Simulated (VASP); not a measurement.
# EuFe2As2 (P-1) in VASP: single point with PBEsol

Aim: the single point of EuFe2As2 with PBEsol.

Everything below comes from runs of VASP 6.6.1. Logs are shortened: lines on timing, memory, paths and dates and some standing lists are left out, and cuts for length are marked.

**1. The cell of the first run**

The typed cell holds 5 atoms: a = 6.638 Å, b = 6.441 Å, c = 3.751 Å, α = 73.03°, β = 72.70°, γ = 34.27°.

**2. Single point, PBEsol, collinear spin, ferromagnetic start**

The input, INCAR:

```
PREC = Accurate ; ENCUT = 600
EDIFF = 1E-6 ; ISMEAR = 1
SIGMA = 0.1 ; LREAL = F
LASPH = T ; NELM = 200
ALGO = Normal ; ISIF = 2
LWAVE = F ; LCHARG = F
ISPIN = 2 ; MAGMOM = 7 3.5 3.5 0 0
LORBIT = 11 ; LMAXMIX = 6
GGA = PS ; NBANDS = 34
GGA_COMPAT = F ; KPAR = 4
```

The input, KPOINTS:

```
Automatic mesh
0
Gamma
  7 7 7
```

The input, POSCAR:

```
EuFe2As2
1.0
   -0.1224735482      2.8412582841      5.9983762080
    2.5719575545      0.0819637414      5.9047803785
    2.6196490343      2.6852704463      0.0160090998
Eu Fe As
1 2 2
Direct
    0.0000000000      0.0000000000      0.0000000000
    0.7544336221      0.7496533096      0.7481389552
    0.2455663779      0.2503466904      0.2518610448
    0.3478027532      0.3690517188      0.6385582256
    0.6521972468      0.6309482812      0.3614417744
```

Potentials or basis: VASP PAW PBE potentials, release 64 (Eu, Fe, As).

The run is started by

```
$ cat potpaw_PBE.64/Eu/POTCAR potpaw_PBE.64/Fe/POTCAR potpaw_PBE.64/As/POTCAR > POTCAR
$ mpirun -np 4 vasp_std > vasp.out
```

OUTCAR:

```text
PREC = Accurate
   ENCUT = 600
   EDIFF = 1E-6
   ISMEAR = 1
   LREAL = F
   LASPH = T
   NELM = 200
   ISIF = 2
   ISPIN = 2
   LORBIT = 11
   GGA = PS

 ion  position               nearest neighbor table
   1  0.000  0.000  0.000-   5 3.09   4 3.09   4 3.11   5 3.11   5 3.21   4 3.21
   2  0.754  0.750  0.748-   5 2.29   5 2.29   4 2.30   4 2.31   3 2.64   3 2.67   3 2.71   3 2.74

   3  0.246  0.250  0.252-   4 2.29   4 2.29   5 2.30   5 2.31   2 2.64   2 2.67   2 2.71   2 2.74

   4  0.348  0.369  0.639-   3 2.29   3 2.29   2 2.30   2 2.31   1 3.09   1 3.11   1 3.21
   5  0.652  0.631  0.361-   2 2.29   2 2.29   3 2.30   3 2.31   1 3.09   1 3.11   1 3.21

  Warning from LATTYP: Got some problem with cell dimensions!
  Tried to take original basis but could not verify dimensions!
  LATTYP: Found a triclinic cell.
 ALAT       =     3.7514656768
 B/A-ratio  =     1.4517476696
 C/A-ratio  =     2.6137513505
 COS(alpha) =     0.0017262066
 COS(beta)  =     0.5647268231
 COS(gamma) =     0.7060773409

  Lattice vectors:

 A1 = (   2.6196490343,   2.6852704463,   0.0160090998)
 A2 = (  -0.0747820684,   5.4445649890,   0.1096049293)
 A3 = (   7.8860376915,   0.0079396450,   5.8271936488)

Analysis of symmetry for initial positions (statically):
=====================================================================
 Subroutine PRICEL returns:
 Original cell was already a primitive cell.

 Routine SETGRP: Setting up the symmetry group for a
 triclinic supercell.

 Subroutine GETGRP returns: Found  2 space group operations
 (whereof  2 operations were pure point group operations)
 out of a pool of  2 trial point group operations.

The static configuration has the point symmetry S_2 .

Analysis of symmetry for dynamics (positions and initial velocities):
=====================================================================
 Subroutine PRICEL returns:
 Original cell was already a primitive cell.

 Routine SETGRP: Setting up the symmetry group for a
 triclinic supercell.

 Subroutine GETGRP returns: Found  2 space group operations
 (whereof  2 operations were pure point group operations)
 out of a pool of  2 trial point group operations.

The dynamic configuration has the point symmetry S_2 .

Analysis of structural, dynamic, and magnetic symmetry:
=====================================================================
 Subroutine PRICEL returns:
 Original cell was already a primitive cell.

 Routine SETGRP: Setting up the symmetry group for a
 triclinic supercell.

 Subroutine GETGRP returns: Found  2 space group operations
 (whereof  2 operations were pure point group operations)
 out of a pool of  2 trial point group operations.

The overall configuration has the point symmetry S_2 .

 Subroutine INISYM returns: Found  2 space group operations
 (whereof  2 operations are pure point group operations),
 and found     1 'primitive' translations

----------------------------------------------------------------------------------------

                                     Primitive cell

  volume of cell :      85.9139

  direct lattice vectors                    reciprocal lattice vectors
    -0.122473548  2.841258284  5.998376208    -0.184540807  0.179566728  0.077888276
     2.571957554  0.081963741  5.904780378     0.186952015 -0.182922688  0.090462362
     2.619649034  2.685270446  0.016009100     0.189554394  0.187987611 -0.085174044

  length of vectors
     6.638393295  6.441126845  3.751465677     0.269009484  0.276758387  0.280222818

  position of ions in fractional coordinates (direct lattice)
     0.000000000  0.000000000  0.000000000
     0.754433622  0.749653310  0.748138955
     0.245566378  0.250346690  0.251861045
     0.347802753  0.369051719  0.638558226
     0.652197247  0.630948281  0.361441774

  ion indices of the primitive-cell ions
   primitive index   ion index
[... 35 lines left out ...]
  0.142857  0.000000 -0.000000      2.000000
  0.285714  0.000000 -0.000000      2.000000
  0.428571  0.000000 -0.000000      2.000000
  0.000000  0.142857  0.000000      2.000000
  0.142857  0.142857  0.000000      2.000000
[... 16 lines left out ...]
 -0.428571  0.428571  0.000000      2.000000
 -0.285714  0.428571  0.000000      2.000000
 [... further k-points ...]
   k-points           NKPTS =    172   k-points in BZ     NKDIM =    172   number of bands    NBANDS=     34
   number of dos      NEDOS =    301   number of ions     NIONS =      5
   total plane-waves  NPLWV =  87480
   dimension x,y,z NGX =    54 NGY =   54 NGZ =   30
   dimension x,y,z NGXF=   108 NGYF=  108 NGZF=   60
   ions per type =               1   2   2
   NGX,Y,Z   is equivalent  to a cutoff of  13.52, 13.94, 13.29 a.u.
   NGXF,Y,Z  is equivalent  to a cutoff of  27.05, 27.87, 26.59 a.u.
 SYSTEM =  unknown system
   PREC   = accura    normal or accurate (medium, high low for compatibility)
   ISTART =      0    job   : 0-new  1-cont  2-samecut
   ICHARG =      2    charge: 1-file 2-atom 10-const
   ISPIN  =      2    spin polarized calculation?
   LNONCOLLINEAR =      F non collinear calculations
   LSORBIT =      F    spin-orbit coupling
   LASPH  =      T    aspherical Exc in radial PAW
   ENCUT  =  600.0 eV  44.10 Ry    6.64 a.u.  13.26 12.86  7.49*2*pi/ulx,y,z
   NELM   =    200;   NELMIN=  2; NELMDL= -5     # of ELM steps
   EDIFF  = 0.1E-05   stopping-criterion for ELM
   LREAL  =      F    real-space projection
   EDIFFG = 0.1E-04   stopping-criterion for IOM
   NSW    =      0    number of steps for IOM
   IBRION =     -1    ionic relax: 0-MD 1-quasi-New 2-CG
   NFREE  =      0    steps in history (QN), initial steepest desc. (CG)
   ISIF   =      2    stress and relaxation
   ISYM   =      2    0-nonsym 1-usesym 2-fastsym
   POTIM  = 0.5000    time-step for ionic-motion
   TEBEG  =    0.0;   TEEND  =   0.0 temperature during run
   PSTRESS=    0.0 pullay stress
   NELECT =      43.0000    total number of electrons
   NUPDOWN=      -1.0000    fix difference up-down
   EMIN   =  10.00;   EMAX   =-10.00  energy-range for DOS
   EFERMI =   0.00;   METHOD = LEGACY
   ISMEAR =     1;   SIGMA  =   0.10  broadening in eV -4-tet -1-fermi 0-gaus
   EFERMI_NEDOS =   21; number of points for ismear=-14 and -15
   IALGO  =     38    algorithm
   IMIX   =      4    mixing-type and parameters
     AMIX     =   0.40;   BMIX     =  1.00
     AMIX_MAG =   1.60;   BMIX_MAG =  1.00
  volume/ion in A,a.u.               =      17.18       115.96
  Fermi-wavevector in a.u.,A,eV,Ry     =   1.299800  2.456266 22.986769  1.689480
  Thomas-Fermi vector in A             =   2.431040
   LORBIT       =     11    0 simple, 1 ext, 2 COOP (PROOUT), +10 PAW based schemes
   GGA     = PS    functional components
   LHFCALC =     F    Hartree Fock is set to
   AEXX    =    0.0000 exact exchange contribution
   IVDW    =     0    specifies the selected vdW correction
   LEPSILON=     F    determine dielectric tensor
   LRPA    =     F    only Hartree local field effects (RPA)
 spin polarized calculation
 Methfessel and Paxton  Order N= 1 SIGMA  =   0.10
  energy-cutoff  :      600.00
  volume of cell :       85.91
 maximum number of plane-waves:      2887
 NGX is ok and might be reduce to    54
   NGX = 27   NGY = 25   NGZ = 15

 number of electron      42.9999999 magnetization      10.0508189

 number of electron      42.9999999 magnetization       7.7263672

 Free energy of the ion-electron system (eV)
  ---------------------------------------------------
  ext. energy  EPLUGINS =         0.00000000
  ---------------------------------------------------
  free energy    TOTEN  =       -42.92122312 eV

  energy without entropy =      -42.92240434  energy(sigma->0) =      -42.92161686

 E-fermi :   5.5065     XC(G=0): -11.4870

 val. band max:        5.5063815420   @ k =   0.2857   0.1429   0.1429
 cond. band min:       5.5094608968   @ k =   0.0000  -0.1429   0.1429
 fundamental gap:      0.0030793548
 Fermi energy:         5.5065213676

 spin component 1

 k-point     1 :       0.0000    0.0000    0.0000
  band No.  band energies     occupation
      1     -35.8416      1.00000
      2     -14.6028      1.00000
      3     -14.5322      1.00000
      4     -14.4917      1.00000
      5      -7.3985      1.00000
      6      -5.3792      1.00000
[... 853 lines left out ...]
     32       9.2367      0.00000
     33       9.3821      0.00000

 [... further k-points ...]

 spin component 2

 k-point     1 :       0.0000    0.0000    0.0000
  band No.  band energies     occupation
      1     -32.8124      1.00000
      2     -12.4539      1.00000
      3     -12.2949      1.00000
      4     -12.2408      1.00000
      5      -7.3711      1.00000
      6      -5.3215      1.00000
[... 853 lines left out ...]
     32      10.3317      0.00000
     33      10.5013      0.00000

 [... further k-points ...]

 [bands above 33 left out]

------------------------ aborting loop because EDIFF is reached ----------------------------------------

  FORCE on cell =-STRESS in cart. coord.  units (eV):
  Direction    XX          YY          ZZ          XY          YZ          ZX
  --------------------------------------------------------------------------------------
  -------------------------------------------------------------------------------------
  Total        0.1404465     -1.2666370     -2.3118146      0.8210537     -0.7413042      0.7156103
  in kB        2.6191355    -23.6210574    -43.1121974     15.3115341    -13.8243154     13.3451578
  external PRESSURE =     -21.3713731 kB  Pullay stress =       0.0000000 kB

 VOLUME and BASIS-vectors are now :
 -----------------------------------------------------------------------------
  energy-cutoff  :      600.00
  volume of cell :       85.91
      direct lattice vectors                 reciprocal lattice vectors
    -0.122473548  2.841258284  5.998376208    -0.184540807  0.179566728  0.077888276
     2.571957554  0.081963741  5.904780378     0.186952015 -0.182922688  0.090462362
     2.619649034  2.685270446  0.016009100     0.189554394  0.187987611 -0.085174044

 POSITION                                       TOTAL-FORCE (eV/Angst)
 -----------------------------------------------------------------------------------
      0.00000      0.00000      0.00000         0.000000      0.000000     -0.000000
      3.79554      4.21394      8.96389         0.000242      0.000460      0.004759
      1.27359      1.39455      2.95527        -0.000242     -0.000460     -0.004759
      2.57939      2.73315      4.27564         0.001847     -0.002125      0.065635
      2.48975      2.87534      7.64352        -0.001847      0.002125     -0.065635
 -----------------------------------------------------------------------------------
    total drift:                               -0.000000     -0.000000     -0.000000

  FREE ENERGIE OF THE ION-ELECTRON SYSTEM (eV)
  ---------------------------------------------------
  free  energy   TOTEN  =       -42.9212231177 eV

  energy  without entropy=      -42.9224043377  energy(sigma->0) =      -42.92161686

 total charge

# of ion       s       p       d       f       tot
--------------------------------------------------
    1        2.026   5.707   0.397   6.576  14.706
    2        0.423   0.538   6.517   0.000   7.477
    3        0.423   0.538   6.517   0.000   7.477
    4        1.205   1.610   0.094   0.000   2.909
    5        1.205   1.610   0.094   0.000   2.909
--------------------------------------------------
tot          5.282  10.002  13.620   6.576  35.480

 magnetization (x)

# of ion       s       p       d       f       tot
--------------------------------------------------
    1       -0.008  -0.093   0.112   6.535   6.546
    2       -0.000   0.004   0.403   0.000   0.406
    3       -0.000   0.004   0.403   0.000   0.406
    4       -0.007  -0.042   0.006   0.000  -0.043
    5       -0.007  -0.042   0.006   0.000  -0.043
--------------------------------------------------
tot         -0.022  -0.171   0.930   6.535   7.272
```

It took 14 min on 4 MPI ranks of Intel Xeon Platinum 8488C (Sapphire Rapids), shared host; peak memory 1.1 GiB.

What came out:

- Free energy: -42.9212 eV
- Pressure: -2.1 GPa
- Largest force: 0.066 eV/Å
- Net moment: 7.73 μB per cell
- Site moments: Eu +6.55; Fe +0.41; As -0.04 μB
- Valence electrons inside the program's atomic spheres: Eu 14.71; Fe 7.48; As 2.91

Forces on the atoms (eV/Å):
```
Eu   0.000  0.000  0.000
Fe   0.000  0.000  0.005
Fe   0.000  0.000 -0.005
As   0.002 -0.002  0.066
As  -0.002  0.002 -0.066
```

Stress tensor (GPa, compression positive):
```
 0.26  1.53  1.33
 1.53 -2.36 -1.38
 1.33 -1.38 -4.31
```

Caveat: the PAW data sets were made with another functional, which shifts forces and pressure a little; spin-orbit coupling is left out, which moves the levels of the heavy elements; semilocal functionals describe open f shells poorly, which spoils levels, moments and volumes; only a ferromagnetic start was run, and an antiferromagnetic order may lie lower in energy. The state reached can hang on the start; a lower one may exist.
